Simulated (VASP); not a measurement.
# BePd (Pm-3m) in VASP: single point with PBEsol

Aim: the single point of BePd with PBEsol.

All numbers are computed with VASP 6.6.1; they aren't measurements. Logs are shortened: lines on timing, memory, paths and dates and some standing lists are left out, and cuts for length are marked.

## (1) The cell of the first run

It takes space group Pm-3m (No. 221, cubic). The conventional cell has a = 2.798 Å, b = 2.798 Å, c = 2.798 Å, α = 90.00°, β = 90.00°, γ = 90.00°. Within 3.2 Å of Be (site symmetry m-3m) lie 8 Pd at 2.42 Å and 6 Be at 2.80 Å. Within 3.2 Å of Pd (site symmetry m-3m) lie 8 Be at 2.42 Å and 6 Pd at 2.80 Å.

## (2) Single point, PBEsol

The input, INCAR:

```
ALGO = Normal ; EDIFF = 1E-6
ENCUT = 600 ; GGA = PS
GGA_COMPAT = F ; ISIF = 2
ISMEAR = -1 ; LASPH = T
LCHARG = T ; LELF = T
LREAL = F ; LVHAR = T
LWAVE = F ; NBANDS = 13
NELM = 120 ; PREC = Accurate
SIGMA = 0.08
```

The input, KPOINTS:

```
Automatic mesh
0
Gamma
  14 14 14
  0.5 0.5 0.5
```

The input, POSCAR:

```
BePd
1.0
    2.7980719007      0.0000000000      0.0000000000
    0.0000000000      2.7980719007      0.0000000000
    0.0000000000      0.0000000000      2.7980719007
Be Pd
1 1
Direct
    0.0000000000      0.0000000000      0.0000000000
    0.5000000000      0.5000000000      0.5000000000
```

Potentials or basis: VASP PAW PBE potentials, release 64 (Be, Pd).

Run with:

```sh
cat potpaw_PBE.64/Be/POTCAR potpaw_PBE.64/Pd/POTCAR > POTCAR
mpirun -np 1 vasp_std > vasp.out
```

OUTCAR:

```text
EDIFF = 1E-6
   ENCUT = 600
   GGA = PS
   ISIF = 2
   ISMEAR = -1
   LASPH = T
   LREAL = F
   NELM = 120
   PREC = Accurate

 ion  position               nearest neighbor table
   1  0.000  0.000  0.000-   2 2.42   2 2.42   2 2.42   2 2.42   2 2.42   2 2.42   2 2.42   2 2.42

   2  0.500  0.500  0.500-   1 2.42   1 2.42   1 2.42   1 2.42   1 2.42   1 2.42   1 2.42   1 2.42

  LATTYP: Found a simple cubic cell.
 ALAT       =     2.7980719007

  Lattice vectors:

 A1 = (   2.7980719007,   0.0000000000,   0.0000000000)
 A2 = (   0.0000000000,   2.7980719007,   0.0000000000)
 A3 = (   0.0000000000,   0.0000000000,   2.7980719007)

Analysis of symmetry for initial positions (statically):
=====================================================================
 Subroutine PRICEL returns:
 Original cell was already a primitive cell.

 Routine SETGRP: Setting up the symmetry group for a
 simple cubic supercell.

 Subroutine GETGRP returns: Found 48 space group operations
 (whereof 48 operations were pure point group operations)
 out of a pool of 48 trial point group operations.

The static configuration has the point symmetry O_h .

Analysis of symmetry for dynamics (positions and initial velocities):
=====================================================================
 Subroutine PRICEL returns:
 Original cell was already a primitive cell.

 Routine SETGRP: Setting up the symmetry group for a
 simple cubic supercell.

 Subroutine GETGRP returns: Found 48 space group operations
 (whereof 48 operations were pure point group operations)
 out of a pool of 48 trial point group operations.

The dynamic configuration has the point symmetry O_h .

 Subroutine INISYM returns: Found 48 space group operations
 (whereof 48 operations are pure point group operations),
 and found     1 'primitive' translations

----------------------------------------------------------------------------------------

                                     Primitive cell

  volume of cell :      21.9067

  direct lattice vectors                    reciprocal lattice vectors
     2.798071901  0.000000000  0.000000000     0.357388958  0.000000000  0.000000000
     0.000000000  2.798071901  0.000000000     0.000000000  0.357388958  0.000000000
     0.000000000  0.000000000  2.798071901     0.000000000  0.000000000  0.357388958

  length of vectors
     2.798071901  2.798071901  2.798071901     0.357388958  0.357388958  0.357388958

  position of ions in fractional coordinates (direct lattice)
     0.000000000  0.000000000  0.000000000
     0.500000000  0.500000000  0.500000000

  ion indices of the primitive-cell ions
   primitive index   ion index
                 1           1
                 2           2

----------------------------------------------------------------------------------------

 KPOINTS: Automatic mesh

Automatic generation of k-mesh.
 Grid dimensions read from file:
 generate k-points for:   14   14   14

 Generating k-lattice:

  Cartesian coordinates                     Fractional coordinates (reciprocal lattice)
     0.025527783  0.000000000  0.000000000     0.071428571  0.000000000  0.000000000
     0.000000000  0.025527783  0.000000000     0.000000000  0.071428571  0.000000000
     0.000000000  0.000000000  0.025527783     0.000000000  0.000000000  0.071428571

  Length of vectors
     0.025527783  0.025527783  0.025527783

  Shift w.r.t. Gamma in fractional coordinates (k-lattice)
     0.500000000  0.500000000  0.500000000

 Subroutine IBZKPT returns following result:
 ===========================================

 Found     84 irreducible k-points:

 Following reciprocal coordinates:
            Coordinates               Weight
  0.035714  0.035714  0.035714      8.000000
  0.107143  0.035714  0.035714     24.000000
  0.178571  0.035714  0.035714     24.000000
  0.250000  0.035714  0.035714     24.000000
  0.321429  0.035714  0.035714     24.000000
  0.392857  0.035714  0.035714     24.000000
[... 16 lines left out ...]
  0.321429  0.321429  0.035714     24.000000
  0.392857  0.321429  0.035714     48.000000
 [... further k-points ...]
   k-points           NKPTS =     84   k-points in BZ     NKDIM =     84   number of bands    NBANDS=     13
   number of dos      NEDOS =    301   number of ions     NIONS =      2
   total plane-waves  NPLWV =  13824
   dimension x,y,z NGX =    24 NGY =   24 NGZ =   24
   dimension x,y,z NGXF=    48 NGYF=   48 NGZF=   48
   ions per type =               1   1
   NGX,Y,Z   is equivalent  to a cutoff of  14.26, 14.26, 14.26 a.u.
   NGXF,Y,Z  is equivalent  to a cutoff of  28.52, 28.52, 28.52 a.u.
 SYSTEM =  unknown system
   PREC   = accura    normal or accurate (medium, high low for compatibility)
   ISTART =      0    job   : 0-new  1-cont  2-samecut
   ICHARG =      2    charge: 1-file 2-atom 10-const
   ISPIN  =      1    spin polarized calculation?
   LNONCOLLINEAR =      F non collinear calculations
   LSORBIT =      F    spin-orbit coupling
   LASPH  =      T    aspherical Exc in radial PAW
   ENCUT  =  600.0 eV  44.10 Ry    6.64 a.u.   5.59  5.59  5.59*2*pi/ulx,y,z
   NELM   =    120;   NELMIN=  2; NELMDL= -5     # of ELM steps
   EDIFF  = 0.1E-05   stopping-criterion for ELM
   LREAL  =      F    real-space projection
   EDIFFG = 0.1E-04   stopping-criterion for IOM
   NSW    =      0    number of steps for IOM
   IBRION =     -1    ionic relax: 0-MD 1-quasi-New 2-CG
   NFREE  =      0    steps in history (QN), initial steepest desc. (CG)
   ISIF   =      2    stress and relaxation
   ISYM   =      2    0-nonsym 1-usesym 2-fastsym
   POTIM  = 0.5000    time-step for ionic-motion
   TEBEG  =    0.0;   TEEND  =   0.0 temperature during run
   PSTRESS=    0.0 pullay stress
   NELECT =      12.0000    total number of electrons
   NUPDOWN=      -1.0000    fix difference up-down
   EMIN   =  10.00;   EMAX   =-10.00  energy-range for DOS
   EFERMI =   0.00;   METHOD = LEGACY
   ISMEAR =    -1;   SIGMA  =   0.08  broadening in eV -4-tet -1-fermi 0-gaus
   EFERMI_NEDOS =   21; number of points for ismear=-14 and -15
   IALGO  =     38    algorithm
   IMIX   =      4    mixing-type and parameters
     AMIX     =   0.40;   BMIX     =  1.00
     AMIX_MAG =   1.60;   BMIX_MAG =  1.00
  volume/ion in A,a.u.               =      10.95        73.92
  Fermi-wavevector in a.u.,A,eV,Ry     =   1.339501  2.531290 24.412429  1.794263
  Thomas-Fermi vector in A             =   2.467888
   LORBIT       =      0    0 simple, 1 ext, 2 COOP (PROOUT), +10 PAW based schemes
   GGA     = PS    functional components
   LHFCALC =     F    Hartree Fock is set to
   AEXX    =    0.0000 exact exchange contribution
   IVDW    =     0    specifies the selected vdW correction
   LEPSILON=     F    determine dielectric tensor
   LRPA    =     F    only Hartree local field effects (RPA)
 non-spin polarized calculation
  energy-cutoff  :      600.00
  volume of cell :       21.91
 maximum number of plane-waves:       741
 NGX is ok and might be reduce to    24
   NGX = 11   NGY = 11   NGZ = 11

 number of electron      12.0000005 magnetization

 Free energy of the ion-electron system (eV)
  ---------------------------------------------------
  ext. energy  EPLUGINS =         0.00000000
  ---------------------------------------------------
  free energy    TOTEN  =       -11.21800777 eV

  energy without entropy =      -11.20008629  energy(sigma->0) =      -11.20904703

 E-fermi :  10.0273     XC(G=0): -12.5874

 val. band max:       10.0130417177   @ k =   0.4643   0.2500   0.0357
 cond. band min:      10.0673029242   @ k =   0.4643   0.1786   0.0357
 fundamental gap:      0.0542612064
 Fermi energy:        10.0273304562

 k-point     1 :       0.0357    0.0357    0.0357
  band No.  band energies     occupation
      1       0.2873      2.00000
      2       4.3301      2.00000
      3       4.3301      2.00000
      4       7.5943      2.00000
      5       7.6237      2.00000
      6       7.6237      2.00000
      7      15.3803      0.00000
      8      15.3803      0.00000
      9      15.5096      0.00000
     10      24.5105      0.00000
     11      24.5105      0.00000
     12      27.1503      0.00000
     13      33.4369      0.00000

 k-point     2 :       0.1071    0.0357    0.0357
  band No.  band energies     occupation
      1       0.4840      2.00000
      2       4.3754      2.00000
      3       4.4342      2.00000
      4       7.4077      2.00000
      5       7.4285      2.00000
      6       7.6360      2.00000
      7      14.6833      0.00000
      8      15.7514      0.00000
      9      15.8569      0.00000
     10      24.1899      0.00000
     11      25.1691      0.00000
     12      27.2855      0.00000
     13      32.4946      0.00000

 k-point     3 :       0.1786    0.0357    0.0357
  band No.  band energies     occupation
      1       0.8575      2.00000
      2       4.4586      2.00000
      3       4.6243      2.00000
      4       7.0971      2.00000
      5       7.1068      2.00000
      6       7.6628      2.00000
      7      13.5920      0.00000
      8      16.4234      0.00000
      9      16.5175      0.00000
     10      23.6427      0.00000
     11      25.7166      0.00000
     12      27.8376      0.00000
     13      30.8791      0.00000
[... 305 lines left out ...]
 k-point    23 :       0.3214    0.3214    0.0357
  band No.  band energies     occupation
      1       3.2181      2.00000
      2       4.4843      2.00000
      3       6.0662      2.00000
      4       6.3274      2.00000
      5       6.7585      2.00000
      6       6.9039      2.00000
      7      11.2700      0.00000
      8      15.6921      0.00000
      9      19.0900      0.00000
     10      19.7353      0.00000
     11      25.7960      0.00000
     12      27.5948      0.00000
     13      28.3335      0.00000

 k-point    24 :       0.3929    0.3214    0.0357
  band No.  band energies     occupation
      1       3.3985      2.00000
      2       4.4842      2.00000
      3       6.2046      2.00000
      4       6.4079      2.00000
      5       6.9152      2.00000
      6       7.1510      2.00000
      7      10.5627      0.00248
      8      16.0014      0.00000
      9      18.5748      0.00000
     10      19.2000      0.00000
     11      25.6209      0.00000
     12      27.0357      0.00000
     13      28.7628      0.00000

 [... further k-points ...]

------------------------ aborting loop because EDIFF is reached ----------------------------------------

  FORCE on cell =-STRESS in cart. coord.  units (eV):
  Direction    XX          YY          ZZ          XY          YZ          ZX
  --------------------------------------------------------------------------------------
  -------------------------------------------------------------------------------------
  Total        0.0096785      0.0096785      0.0096785      0.0000000      0.0000000      0.0000000
  in kB        0.7078521      0.7078521      0.7078521      0.0000000      0.0000000      0.0000000
  external PRESSURE =       0.7078521 kB  Pullay stress =       0.0000000 kB

 VOLUME and BASIS-vectors are now :
 -----------------------------------------------------------------------------
  energy-cutoff  :      600.00
  volume of cell :       21.91
      direct lattice vectors                 reciprocal lattice vectors
     2.798071901  0.000000000  0.000000000     0.357388958  0.000000000  0.000000000
     0.000000000  2.798071901  0.000000000     0.000000000  0.357388958  0.000000000
     0.000000000  0.000000000  2.798071901     0.000000000  0.000000000  0.357388958

 POSITION                                       TOTAL-FORCE (eV/Angst)
 -----------------------------------------------------------------------------------
      0.00000      0.00000      0.00000         0.000000      0.000000      0.000000
      1.39904      1.39904      1.39904         0.000000      0.000000      0.000000
 -----------------------------------------------------------------------------------
    total drift:                                0.000000     -0.000000     -0.000000

  FREE ENERGIE OF THE ION-ELECTRON SYSTEM (eV)
  ---------------------------------------------------
  free  energy   TOTEN  =       -11.2180077678 eV

  energy  without entropy=      -11.2000862855  energy(sigma->0) =      -11.20904703
```

Run time: 12 s. Hardware: 1 thread of Intel Xeon 8481C, shared host; peak memory 0.16 GiB.

What came out:

```
Free energy            : -11.2180 eV
Pressure               : 0.1 GPa
Band gap on the k mesh : zero (bands 6 and 7 overlap by 5.41 eV)
```

Caveat: the PAW data sets were made with another functional, which shifts forces and pressure a little.

The gap in the log of VASP goes by the Fermi energy; the results here count the filled bands.